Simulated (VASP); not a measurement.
# Be3Ru (I4/mmm) in VASP: single point with PBEsol

Aim: the single point of Be3Ru with PBEsol.

Everything below comes from runs of VASP 6.6.1. Logs are shortened: lines on timing, memory, paths and dates and some standing lists are left out, and cuts for length are marked.

## Step 1: The cell of the first run

It takes space group I4/mmm (No. 139, tetragonal). The conventional cell has a = 3.165 Å, b = 3.165 Å, c = 7.497 Å, α = 90.00°, β = 90.00°, γ = 90.00°. Be (site symmetry -4m2) has 8 Be at 2.24 to 2.45 Å and 4 Ru at 2.45 Å within 3.0 Å. Be (site symmetry 4/mmm) has 4 Ru at 2.24 Å and 8 Be at 2.45 Å within 3.0 Å. Ru (site symmetry 4/mmm) has 12 Be at 2.24 to 2.45 Å within 3.0 Å.

## Step 2: Single point, PBEsol

INCAR reads:

```
PREC = Accurate
ENCUT = 520
EDIFF = 1E-6
ISMEAR = 1
SIGMA = 0.1
LREAL = False
LASPH = True
NELM = 100
ALGO = Normal
ISIF = 2
LWAVE = False
LCHARG = True
GGA = PS
LELF = True
LVHAR = True
NBANDS = 18
```

KPOINTS reads:

```
regular mesh
0
Gamma
  11 11 11
```

POSCAR reads:

```
Be3Ru
1.0
   -1.5825540000      1.5825540000      3.7486460000
    1.5825540000     -1.5825540000      3.7486460000
    1.5825540000      1.5825540000     -3.7486460000
Be Ru
3 1
Direct
    0.7500000000      0.2500000000      0.5000000000
    0.2500000000      0.7500000000      0.5000000000
    0.5000000000      0.5000000000      0.0000000000
    0.0000000000      0.0000000000      0.0000000000
```

Potentials or basis: VASP PAW PBE potentials, release 64 (Be, Ru_pv).

The run is started by

```
cat potpaw_PBE.64/Be/POTCAR potpaw_PBE.64/Ru_pv/POTCAR > POTCAR
mpirun -np 1 vasp_std > vasp.out
```

OUTCAR:

```text
PREC = Accurate
   ENCUT = 520
   EDIFF = 1E-6
   ISMEAR = 1
   LREAL = False
   LASPH = True
   NELM = 100
   ISIF = 2
   GGA = PS

 ion  position               nearest neighbor table
   1  0.750  0.250  0.500-   2 2.24   2 2.24   2 2.24   2 2.24   4 2.45   4 2.45   4 2.45   4 2.45

   2  0.250  0.750  0.500-   1 2.24   1 2.24   1 2.24   1 2.24   4 2.45   4 2.45   4 2.45   4 2.45

   3  0.500  0.500  0.000-   4 2.24   4 2.24   4 2.24   4 2.24
   4  0.000  0.000  0.000-   3 2.24   3 2.24   3 2.24   3 2.24   2 2.45   1 2.45   2 2.45   2 2.45
                             1 2.45   1 2.45   2 2.45   1 2.45

  LATTYP: Found a body centered tetragonal cell.
 ALAT       =     3.1651080000
 C/A-ratio  =     2.3687318095

  Lattice vectors:

 A1 = (  -1.5825540000,   1.5825540000,   3.7486460000)
 A2 = (   1.5825540000,  -1.5825540000,   3.7486460000)
 A3 = (   1.5825540000,   1.5825540000,  -3.7486460000)

Analysis of symmetry for initial positions (statically):
=====================================================================
 Subroutine PRICEL returns:
 Original cell was already a primitive cell.

 Routine SETGRP: Setting up the symmetry group for a
 body centered tetragonal supercell.

 Subroutine GETGRP returns: Found 16 space group operations
 (whereof 16 operations were pure point group operations)
 out of a pool of 16 trial point group operations.

The static configuration has the point symmetry D_4h.

Analysis of symmetry for dynamics (positions and initial velocities):
=====================================================================
 Subroutine PRICEL returns:
 Original cell was already a primitive cell.

 Routine SETGRP: Setting up the symmetry group for a
 body centered tetragonal supercell.

 Subroutine GETGRP returns: Found 16 space group operations
 (whereof 16 operations were pure point group operations)
 out of a pool of 16 trial point group operations.

The dynamic configuration has the point symmetry D_4h.

 Subroutine INISYM returns: Found 16 space group operations
 (whereof 16 operations are pure point group operations),
 and found     1 'primitive' translations

----------------------------------------------------------------------------------------

                                     Primitive cell

  volume of cell :      37.5536

  direct lattice vectors                    reciprocal lattice vectors
    -1.582554000  1.582554000  3.748646000     0.000000000  0.315944985  0.133381493
     1.582554000 -1.582554000  3.748646000     0.315944985  0.000000000  0.133381493
     1.582554000  1.582554000 -3.748646000     0.315944985  0.315944985  0.000000000

  length of vectors
     4.365925006  4.365925006  4.365925006     0.342945850  0.342945850  0.446813683

  position of ions in fractional coordinates (direct lattice)
     0.750000000  0.250000000  0.500000000
     0.250000000  0.750000000  0.500000000
     0.500000000  0.500000000  0.000000000
     0.000000000  0.000000000  0.000000000

  ion indices of the primitive-cell ions
   primitive index   ion index
                 1           1
                 2           2
                 3           3
                 4           4

----------------------------------------------------------------------------------------

 KPOINTS: regular mesh

Automatic generation of k-mesh.
 Grid dimensions read from file:
 generate k-points for:   11   11   11

 Generating k-lattice:

  Cartesian coordinates                     Fractional coordinates (reciprocal lattice)
     0.000000000  0.028722271  0.012125590     0.090909091  0.000000000  0.000000000
     0.028722271  0.000000000  0.012125590     0.000000000  0.090909091  0.000000000
     0.028722271  0.028722271  0.000000000     0.000000000  0.000000000  0.090909091

  Length of vectors
     0.031176895  0.031176895  0.040619426

  Shift w.r.t. Gamma in fractional coordinates (k-lattice)
     0.000000000  0.000000000  0.000000000

 Subroutine IBZKPT returns following result:
 ===========================================

 Found    126 irreducible k-points:

 Following reciprocal coordinates:
            Coordinates               Weight
  0.000000  0.000000  0.000000      1.000000
  0.090909  0.000000 -0.000000      8.000000
  0.181818  0.000000 -0.000000      8.000000
  0.272727  0.000000 -0.000000      8.000000
  0.363636  0.000000 -0.000000      8.000000
  0.454545  0.000000 -0.000000      8.000000
[... 16 lines left out ...]
 -0.272727  0.181818  0.000000     16.000000
 -0.181818  0.181818  0.000000      4.000000
 [... further k-points ...]
   k-points           NKPTS =    126   k-points in BZ     NKDIM =    126   number of bands    NBANDS=     18
   number of dos      NEDOS =    301   number of ions     NIONS =      4
   total plane-waves  NPLWV =  32768
   dimension x,y,z NGX =    32 NGY =   32 NGZ =   32
   dimension x,y,z NGXF=    64 NGYF=   64 NGZF=   64
   ions per type =               3   1
   NGX,Y,Z   is equivalent  to a cutoff of  12.18, 12.18, 12.18 a.u.
   NGXF,Y,Z  is equivalent  to a cutoff of  24.37, 24.37, 24.37 a.u.
 SYSTEM =  unknown system
   PREC   = accura    normal or accurate (medium, high low for compatibility)
   ISTART =      0    job   : 0-new  1-cont  2-samecut
   ICHARG =      2    charge: 1-file 2-atom 10-const
   ISPIN  =      1    spin polarized calculation?
   LNONCOLLINEAR =      F non collinear calculations
   LSORBIT =      F    spin-orbit coupling
   LASPH  =      T    aspherical Exc in radial PAW
   ENCUT  =  520.0 eV  38.22 Ry    6.18 a.u.   8.12  8.12  8.12*2*pi/ulx,y,z
   NELM   =    100;   NELMIN=  2; NELMDL= -5     # of ELM steps
   EDIFF  = 0.1E-05   stopping-criterion for ELM
   LREAL  =      F    real-space projection
   EDIFFG = 0.1E-04   stopping-criterion for IOM
   NSW    =      0    number of steps for IOM
   IBRION =     -1    ionic relax: 0-MD 1-quasi-New 2-CG
   NFREE  =      0    steps in history (QN), initial steepest desc. (CG)
   ISIF   =      2    stress and relaxation
   ISYM   =      2    0-nonsym 1-usesym 2-fastsym
   POTIM  = 0.5000    time-step for ionic-motion
   TEBEG  =    0.0;   TEEND  =   0.0 temperature during run
   PSTRESS=    0.0 pullay stress
   NELECT =      20.0000    total number of electrons
   NUPDOWN=      -1.0000    fix difference up-down
   EMIN   =  10.00;   EMAX   =-10.00  energy-range for DOS
   EFERMI =   0.00;   METHOD = LEGACY
   ISMEAR =     1;   SIGMA  =   0.10  broadening in eV -4-tet -1-fermi 0-gaus
   EFERMI_NEDOS =   21; number of points for ismear=-14 and -15
   IALGO  =     38    algorithm
   IMIX   =      4    mixing-type and parameters
     AMIX     =   0.40;   BMIX     =  1.00
     AMIX_MAG =   1.60;   BMIX_MAG =  1.00
  volume/ion in A,a.u.               =       9.39        63.36
  Fermi-wavevector in a.u.,A,eV,Ry     =   1.326990  2.507648 23.958534  1.760903
  Thomas-Fermi vector in A             =   2.456336
   LORBIT       =      0    0 simple, 1 ext, 2 COOP (PROOUT), +10 PAW based schemes
   GGA     = PS    functional components
   LHFCALC =     F    Hartree Fock is set to
   AEXX    =    0.0000 exact exchange contribution
   IVDW    =     0    specifies the selected vdW correction
   LEPSILON=     F    determine dielectric tensor
   LRPA    =     F    only Hartree local field effects (RPA)
 non-spin polarized calculation
 Methfessel and Paxton  Order N= 1 SIGMA  =   0.10
  energy-cutoff  :      520.00
  volume of cell :       37.55
 maximum number of plane-waves:      1028
   NGX = 17   NGY = 17   NGZ = 17

 number of electron      20.0000000 magnetization

 Free energy of the ion-electron system (eV)
  ---------------------------------------------------
  ext. energy  EPLUGINS =         0.00000000
  ---------------------------------------------------
  free energy    TOTEN  =       -23.43468760 eV

  energy without entropy =      -23.43490483  energy(sigma->0) =      -23.43476001

 E-fermi :   8.4497     XC(G=0): -11.8824

 val. band max:        8.4141261767   @ k =  -0.2727   0.3636   0.2727
 cond. band min:       8.4572059161   @ k =  -0.3636   0.3636   0.2727
 fundamental gap:      0.0430797394
 Fermi energy:         8.4497250732

 k-point     1 :       0.0000    0.0000    0.0000
  band No.  band energies     occupation
      1     -34.2296      2.00000
      2     -34.2296      2.00000
      3     -33.9386      2.00000
      4      -1.1939      2.00000
      5       4.2091      2.00000
      6       4.5451      2.00000
[... 10 lines left out ...]
     17      17.4103      0.00000
     18      19.1896      0.00000

 k-point     2 :       0.0909    0.0000   -0.0000
  band No.  band energies     occupation
      1     -34.2388      2.00000
      2     -34.2287      2.00000
      3     -33.9379      2.00000
      4      -1.0597      2.00000
      5       4.2299      2.00000
      6       4.5138      2.00000
[... 10 lines left out ...]
     17      17.6836      0.00000
     18      19.0591      0.00000

 k-point     3 :       0.1818    0.0000   -0.0000
  band No.  band energies     occupation
      1     -34.2634      2.00000
      2     -34.2262      2.00000
      3     -33.9359      2.00000
      4      -0.6677      2.00000
      5       4.0420      2.00000
      6       4.3250      2.00000
[... 10 lines left out ...]
     17      18.4091      0.00000
     18      19.3156      0.00000

 k-point     4 :       0.2727    0.0000   -0.0000
  band No.  band energies     occupation
      1     -34.2955      2.00000
      2     -34.2229      2.00000
      3     -33.9333      2.00000
      4      -0.0514      2.00000
      5       3.5315      2.00000
      6       4.1159      2.00000
[... 375 lines left out ...]
      4       0.9457      2.00000
      5       3.4514      2.00000
      6       4.2024      2.00000
[... 10 lines left out ...]
     17      19.3183      0.00000
     18      19.4004      0.00000

 k-point    23 :      -0.2727    0.1818    0.0000
  band No.  band energies     occupation
      1     -34.2926      2.00000
      2     -34.2572      2.00000
      3     -33.9297      2.00000
      4       0.2330      2.00000
      5       3.9863      2.00000
      6       4.5218      2.00000
[... 10 lines left out ...]
     17      19.2512      0.00000
     18      19.4491      0.00000

 k-point    24 :      -0.1818    0.1818    0.0000
  band No.  band energies     occupation
      1     -34.2608      2.00000
      2     -34.2595      2.00000
      3     -33.9325      2.00000
      4      -0.3027      2.00000
      5       4.4200      2.00000
      6       4.5375      2.00000
[... 10 lines left out ...]
     17      19.0454      0.00000
     18      19.2542      0.00000

 [... further k-points ...]

------------------------ aborting loop because EDIFF is reached ----------------------------------------

  FORCE on cell =-STRESS in cart. coord.  units (eV):
  Direction    XX          YY          ZZ          XY          YZ          ZX
  --------------------------------------------------------------------------------------
  -------------------------------------------------------------------------------------
  Total       -0.5500154     -0.5500154     -0.6351698      0.0000000      0.0000000      0.0000000
  in kB      -23.4657232    -23.4657232    -27.0987296      0.0000000      0.0000000      0.0000000
  external PRESSURE =     -24.6767253 kB  Pullay stress =       0.0000000 kB

 VOLUME and BASIS-vectors are now :
 -----------------------------------------------------------------------------
  energy-cutoff  :      520.00
  volume of cell :       37.55
      direct lattice vectors                 reciprocal lattice vectors
    -1.582554000  1.582554000  3.748646000     0.000000000  0.315944985  0.133381493
     1.582554000 -1.582554000  3.748646000     0.315944985  0.000000000  0.133381493
     1.582554000  1.582554000 -3.748646000     0.315944985  0.315944985  0.000000000

 POSITION                                       TOTAL-FORCE (eV/Angst)
 -----------------------------------------------------------------------------------
      0.00000      1.58255      1.87432        -0.000000      0.000000     -0.000000
      1.58255      0.00000      1.87432         0.000000     -0.000000      0.000000
      0.00000      0.00000      3.74865        -0.000000     -0.000000     -0.000000
      0.00000      0.00000      0.00000        -0.000000     -0.000000     -0.000000
 -----------------------------------------------------------------------------------
    total drift:                                0.000000     -0.000000     -0.000000

  FREE ENERGIE OF THE ION-ELECTRON SYSTEM (eV)
  ---------------------------------------------------
  free  energy   TOTEN  =       -23.4346876033 eV

  energy  without entropy=      -23.4349048328  energy(sigma->0) =      -23.43476001
```

Run time: 41 s. Hardware: 1 thread of Intel Xeon Platinum 8488C (Sapphire Rapids), shared host; peak memory 0.23 GiB.

What came out:

```yaml
Free_energy: -23.4347 eV
Pressure: -2.5 GPa
Band_gap_on_the_k_mesh: zero (bands 10 and 11 overlap by 0.24 eV)
```

Stress tensor (GPa, compression positive):
```
-2.35  0.00  0.00
 0.00 -2.35  0.00
 0.00  0.00 -2.71
```

Levels at points of the mesh, in eV from the Fermi level:
| k point | band 6 | band 7 | band 8 | band 9 | band 10 | band 11 | band 12 | band 13 | band 14 | band 15 |
| --- | --- | --- | --- | --- | --- | --- | --- | --- | --- | --- |
| (0.00, 0.00, 0.00) | -3.90 | -2.56 | -2.56 | -2.20 | -1.24 | 4.34 | 4.34 | 5.42 | 5.42 | 6.93 |

Caveat: the PAW data sets were made with another functional, which shifts forces and pressure a little.

The gap in the log of VASP goes by the Fermi energy; the results here count the filled bands.